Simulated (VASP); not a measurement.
# TaWN2 (R-3m) in VASP: single point with PBE

Aim: the single point of TaWN2 with PBE.

Program: VASP 6.6.1. These are calculated values, not measurements. Logs are shortened: lines on timing, memory, paths and dates and some standing lists are left out, and cuts for length are marked.

## Step 1: The cell of the first run

It takes space group R-3m (No. 166, trigonal). Conventional cell: a = 3.155 Å, b = 3.155 Å, c = 15.320 Å, α = 90.00°, β = 90.00°, γ = 120.00°. Within 2.9 Å of W (site symmetry -3m) lie 6 N at 2.22 Å. Ta (site symmetry -3m) has 6 N at 2.23 Å within 2.9 Å. Within 2.9 Å of N (site symmetry 3m) lie 3 W at 2.22 Å and 3 Ta at 2.23 Å.

## Step 2: Single point, PBE (Hf replaced by W, lengths x 0.984, strained)

The input, INCAR:

```
ALGO = Normal ; EDIFF = 1E-6
ENCUT = 520 ; GGA = PE
ISIF = 2 ; ISMEAR = 0
LASPH = True ; LCHARG = True
LELF = True ; LREAL = False
LVHAR = True ; LWAVE = False
NBANDS = 26 ; NELM = 100
PREC = Accurate ; SIGMA = 0.1
```

The input, KPOINTS:

```
k-points
0
Gamma
  15 15 15
```

The input, POSCAR:

```
TaWN2
1.0
    1.5777354700      0.9109059984      5.1066167423
   -1.5777354700      0.9109059984      5.1066167423
    0.0000000000     -1.8218119966      5.1066167423
W Ta N
1 1 2
Direct
    0.0000000000      0.0000000000      0.0000000000
    0.5000000000      0.5000000000      0.5000000000
    0.2502980000      0.2502980000      0.2502980000
    0.7497020000      0.7497020000      0.7497020000
```

Potentials or basis: VASP PAW PBE potentials, release 64 (W_sv, Ta_pv, N).

The run is started by

```sh
$ cat potpaw_PBE.64/W_sv/POTCAR potpaw_PBE.64/Ta_pv/POTCAR potpaw_PBE.64/N/POTCAR > POTCAR
$ mpirun -np 1 vasp_std > vasp.out
```

OUTCAR:

```text
EDIFF = 1E-6
   ENCUT = 520
   GGA = PE
   ISIF = 2
   ISMEAR = 0
   LASPH = True
   LREAL = False
   NELM = 100
   PREC = Accurate

 ion  position               nearest neighbor table
   1  0.000  0.000  0.000-   4 2.22   4 2.22   3 2.22   3 2.22   4 2.22   3 2.22   2 3.14   2 3.14
                             2 3.14   2 3.14   2 3.14   2 3.14
   2  0.500  0.500  0.500-   3 2.23   3 2.23   4 2.23   4 2.23   3 2.23   4 2.23   1 3.14   1 3.14
                             1 3.14   1 3.14   1 3.14   1 3.14
   3  0.250  0.250  0.250-   1 2.22   1 2.22   1 2.22   2 2.23   2 2.23   2 2.23
   4  0.750  0.750  0.750-   1 2.22   1 2.22   1 2.22   2 2.23   2 2.23   2 2.23

  LATTYP: Found a trigonal (rhomboedric) cell.
 ALAT       =     5.4218570162
 COS(alpha) =     0.8306433503

  Lattice vectors:

 A1 = (   1.5777354700,   0.9109059984,   5.1066167423)
 A2 = (  -1.5777354700,   0.9109059984,   5.1066167423)
 A3 = (   0.0000000000,  -1.8218119966,   5.1066167423)

Analysis of symmetry for initial positions (statically):
=====================================================================
 Subroutine PRICEL returns:
 Original cell was already a primitive cell.

 Routine SETGRP: Setting up the symmetry group for a
 trigonal (rhombohedral) supercell.

 Subroutine GETGRP returns: Found 12 space group operations
 (whereof 12 operations were pure point group operations)
 out of a pool of 12 trial point group operations.

The static configuration has the point symmetry D_3d.

Analysis of symmetry for dynamics (positions and initial velocities):
=====================================================================
 Subroutine PRICEL returns:
 Original cell was already a primitive cell.

 Routine SETGRP: Setting up the symmetry group for a
 trigonal (rhombohedral) supercell.

 Subroutine GETGRP returns: Found 12 space group operations
 (whereof 12 operations were pure point group operations)
 out of a pool of 12 trial point group operations.

The dynamic configuration has the point symmetry D_3d.

 Subroutine INISYM returns: Found 12 space group operations
 (whereof 12 operations are pure point group operations),
 and found     1 'primitive' translations

----------------------------------------------------------------------------------------

                                     Primitive cell

  volume of cell :      44.0344

  direct lattice vectors                    reciprocal lattice vectors
     1.577735470  0.910905998  5.106616742     0.316909906  0.182968020  0.065274790
    -1.577735470  0.910905998  5.106616742    -0.316909906  0.182968020  0.065274790
     0.000000000 -1.821811997  5.106616742     0.000000000 -0.365936039  0.065274790

  length of vectors
     5.421857016  5.421857016  5.421857016     0.371712232  0.371712232  0.371712232

  position of ions in fractional coordinates (direct lattice)
     0.000000000  0.000000000  0.000000000
     0.500000000  0.500000000  0.500000000
     0.250298000  0.250298000  0.250298000
     0.749702000  0.749702000  0.749702000

  ion indices of the primitive-cell ions
   primitive index   ion index
                 1           1
                 2           2
                 3           3
                 4           4

----------------------------------------------------------------------------------------

 KPOINTS: k-points

Automatic generation of k-mesh.
 Grid dimensions read from file:
 generate k-points for:   15   15   15

 Generating k-lattice:

  Cartesian coordinates                     Fractional coordinates (reciprocal lattice)
     0.021127327  0.012197868  0.004351653     0.066666667 -0.000000000 -0.000000000
    -0.021127327  0.012197868  0.004351653    -0.000000000  0.066666667 -0.000000000
     0.000000000 -0.024395736  0.004351653     0.000000000  0.000000000  0.066666667

  Length of vectors
     0.024780815  0.024780815  0.024780815

  Shift w.r.t. Gamma in fractional coordinates (k-lattice)
     0.000000000  0.000000000  0.000000000

 Subroutine IBZKPT returns following result:
 ===========================================

 Found    344 irreducible k-points:

 Following reciprocal coordinates:
            Coordinates               Weight
  0.000000  0.000000  0.000000      1.000000
  0.066667 -0.000000 -0.000000      6.000000
  0.133333 -0.000000 -0.000000      6.000000
  0.200000 -0.000000 -0.000000      6.000000
  0.266667 -0.000000 -0.000000      6.000000
  0.333333 -0.000000 -0.000000      6.000000
[... 16 lines left out ...]
  0.133333  0.133333 -0.000000      6.000000
  0.200000  0.133333 -0.000000     12.000000
 [... further k-points ...]
   k-points           NKPTS =    344   k-points in BZ     NKDIM =    344   number of bands    NBANDS=     26
   number of dos      NEDOS =    301   number of ions     NIONS =      4
   total plane-waves  NPLWV =  64000
   dimension x,y,z NGX =    40 NGY =   40 NGZ =   40
   dimension x,y,z NGXF=    80 NGYF=   80 NGZF=   80
   ions per type =               1   1   2
   NGX,Y,Z   is equivalent  to a cutoff of  12.26, 12.26, 12.26 a.u.
   NGXF,Y,Z  is equivalent  to a cutoff of  24.53, 24.53, 24.53 a.u.
 SYSTEM =  unknown system
   PREC   = accura    normal or accurate (medium, high low for compatibility)
   ISTART =      0    job   : 0-new  1-cont  2-samecut
   ICHARG =      2    charge: 1-file 2-atom 10-const
   ISPIN  =      1    spin polarized calculation?
   LNONCOLLINEAR =      F non collinear calculations
   LSORBIT =      F    spin-orbit coupling
   LASPH  =      T    aspherical Exc in radial PAW
   ENCUT  =  520.0 eV  38.22 Ry    6.18 a.u.  10.08 10.08 10.08*2*pi/ulx,y,z
   NELM   =    100;   NELMIN=  2; NELMDL= -5     # of ELM steps
   EDIFF  = 0.1E-05   stopping-criterion for ELM
   LREAL  =      F    real-space projection
   EDIFFG = 0.1E-04   stopping-criterion for IOM
   NSW    =      0    number of steps for IOM
   IBRION =     -1    ionic relax: 0-MD 1-quasi-New 2-CG
   NFREE  =      0    steps in history (QN), initial steepest desc. (CG)
   ISIF   =      2    stress and relaxation
   ISYM   =      2    0-nonsym 1-usesym 2-fastsym
   POTIM  = 0.5000    time-step for ionic-motion
   TEBEG  =    0.0;   TEEND  =   0.0 temperature during run
   PSTRESS=    0.0 pullay stress
   NELECT =      35.0000    total number of electrons
   NUPDOWN=      -1.0000    fix difference up-down
   EMIN   =  10.00;   EMAX   =-10.00  energy-range for DOS
   EFERMI =   0.00;   METHOD = LEGACY
   ISMEAR =     0;   SIGMA  =   0.10  broadening in eV -4-tet -1-fermi 0-gaus
   EFERMI_NEDOS =   21; number of points for ismear=-14 and -15
   IALGO  =     38    algorithm
   IMIX   =      4    mixing-type and parameters
     AMIX     =   0.40;   BMIX     =  1.00
     AMIX_MAG =   1.60;   BMIX_MAG =  1.00
  volume/ion in A,a.u.               =      11.01        74.29
  Fermi-wavevector in a.u.,A,eV,Ry     =   1.516469  2.865710 31.289006  2.299677
  Thomas-Fermi vector in A             =   2.625854
   LORBIT       =      0    0 simple, 1 ext, 2 COOP (PROOUT), +10 PAW based schemes
   GGA     = PE    functional components
   LHFCALC =     F    Hartree Fock is set to
   AEXX    =    0.0000 exact exchange contribution
   IVDW    =     0    specifies the selected vdW correction
   LEPSILON=     F    determine dielectric tensor
   LRPA    =     F    only Hartree local field effects (RPA)
 non-spin polarized calculation
 Gauss-broadening in eV      SIGMA  =   0.10
  energy-cutoff  :      520.00
  volume of cell :       44.03
 maximum number of plane-waves:      1206
   NGX = 21   NGY = 21   NGZ = 21

 number of electron      35.0000002 magnetization

 Free energy of the ion-electron system (eV)
  ---------------------------------------------------
  ext. energy  EPLUGINS =         0.00000000
  ---------------------------------------------------
  free energy    TOTEN  =       -42.41908177 eV

  energy without entropy =      -42.40696438  energy(sigma->0) =      -42.41302308

 E-fermi :  10.6288     XC(G=0): -13.3659

 val. band max:       10.6280263651   @ k =  -0.2000  -0.2000   0.1333
 cond. band min:      10.6288860688   @ k =  -0.4000  -0.4667   0.3333
 fundamental gap:      0.0008597036
 Fermi energy:        10.6287751063

 k-point     1 :       0.0000    0.0000    0.0000
  band No.  band energies     occupation
      1     -65.0606      2.00000
      2     -29.3669      2.00000
      3     -29.1144      2.00000
      4     -29.1144      2.00000
      5     -25.6732      2.00000
      6     -25.3779      2.00000
[... 18 lines left out ...]
     25      14.1537      0.00000
     26      17.1818      0.00000

 k-point     2 :       0.0667   -0.0000   -0.0000
  band No.  band energies     occupation
      1     -65.0597      2.00000
      2     -29.3630      2.00000
      3     -29.1310      2.00000
      4     -29.1182      2.00000
      5     -25.6700      2.00000
      6     -25.4023      2.00000
[... 18 lines left out ...]
     25      14.5638      0.00000
     26      17.0364      0.00000

 k-point     3 :       0.1333   -0.0000   -0.0000
  band No.  band energies     occupation
      1     -65.0574      2.00000
      2     -29.3520      2.00000
      3     -29.1775      2.00000
      4     -29.1288      2.00000
      5     -25.6611      2.00000
      6     -25.4707      2.00000
[... 18 lines left out ...]
     25      15.0710      0.00000
     26      17.0037      0.00000

 k-point     4 :       0.2000   -0.0000   -0.0000
  band No.  band energies     occupation
      1     -65.0540      2.00000
      2     -29.3360      2.00000
      3     -29.2452      2.00000
      4     -29.1443      2.00000
      5     -25.6480      2.00000
      6     -25.5696      2.00000
[... 18 lines left out ...]
     25      14.9657      0.00000
     26      16.7888      0.00000
[... 496 lines left out ...]
      1     -65.0581      2.00000
      2     -29.3558      2.00000
      3     -29.1619      2.00000
      4     -29.1260      2.00000
      5     -25.6635      2.00000
      6     -25.4480      2.00000
[... 18 lines left out ...]
     25      14.9992      0.00000
     26      16.8633      0.00000

 k-point    23 :       0.1333    0.1333   -0.0000
  band No.  band energies     occupation
      1     -65.0574      2.00000
      2     -29.3513      2.00000
      3     -29.1775      2.00000
      4     -29.1289      2.00000
      5     -25.6626      2.00000
      6     -25.4705      2.00000
[... 18 lines left out ...]
     25      15.0812      0.00000
     26      16.2364      0.00000

 k-point    24 :       0.2000    0.1333   -0.0000
  band No.  band energies     occupation
      1     -65.0553      2.00000
      2     -29.3413      2.00000
      3     -29.2179      2.00000
      4     -29.1406      2.00000
      5     -25.6545      2.00000
      6     -25.5287      2.00000
[... 18 lines left out ...]
     25      14.9868      0.00000
     26      16.0244      0.00000

 [... further k-points ...]
[... 5 lines left out ...]
  --------------------------------------------------------------------------------------
  -------------------------------------------------------------------------------------
  Total       -3.3377524     -3.3377524     -3.8684164      0.0000000     -0.0000000     -0.0000000
  in kB     -121.4429840   -121.4429840   -140.7510149      0.0000000     -0.0000000     -0.0000000
  external PRESSURE =    -127.8789943 kB  Pullay stress =       0.0000000 kB

 VOLUME and BASIS-vectors are now :
 -----------------------------------------------------------------------------
  energy-cutoff  :      520.00
  volume of cell :       44.03
      direct lattice vectors                 reciprocal lattice vectors
     1.577735470  0.910905998  5.106616742     0.316909906  0.182968020  0.065274790
    -1.577735470  0.910905998  5.106616742    -0.316909906  0.182968020  0.065274790
     0.000000000 -1.821811997  5.106616742     0.000000000 -0.365936039  0.065274790

 POSITION                                       TOTAL-FORCE (eV/Angst)
 -----------------------------------------------------------------------------------
      0.00000      0.00000      0.00000        -0.000000     -0.000000     -0.000000
      0.00000      0.00000      7.65993         0.000000     -0.000000     -0.000000
      0.00000      0.00000      3.83453        -0.000000     -0.000000     -0.026623
      0.00000      0.00000     11.48532        -0.000000      0.000000      0.026623
 -----------------------------------------------------------------------------------
    total drift:                               -0.000000      0.000000     -0.000000

  FREE ENERGIE OF THE ION-ELECTRON SYSTEM (eV)
  ---------------------------------------------------
  free  energy   TOTEN  =       -42.4190817690 eV

  energy  without entropy=      -42.4069643836  energy(sigma->0) =      -42.41302308
```

Wall time 9 min (1 thread of Intel Xeon Platinum 8375C at 2.90GHz (Ice Lake), shared host); peak memory 0.55 GiB.

Results:

| Property | Result |
| --- | --- |
| Free energy | -42.4191 eV |
| Pressure | -12.8 GPa |
| Largest force | 0.027 eV/Å |
| Band gap on the k mesh | zero (an odd number of electrons rules out a gap without spin polarisation) |

Forces on the atoms (eV/Å):
```
W    0.000  0.000  0.000
Ta   0.000  0.000  0.000
N    0.000  0.000 -0.027
N    0.000  0.000  0.027
```

Caveat: the cell differs from its parent crystal (Hf replaced by W, lengths x 0.984, strained); spin-orbit coupling is left out, which moves the levels of the heavy elements.
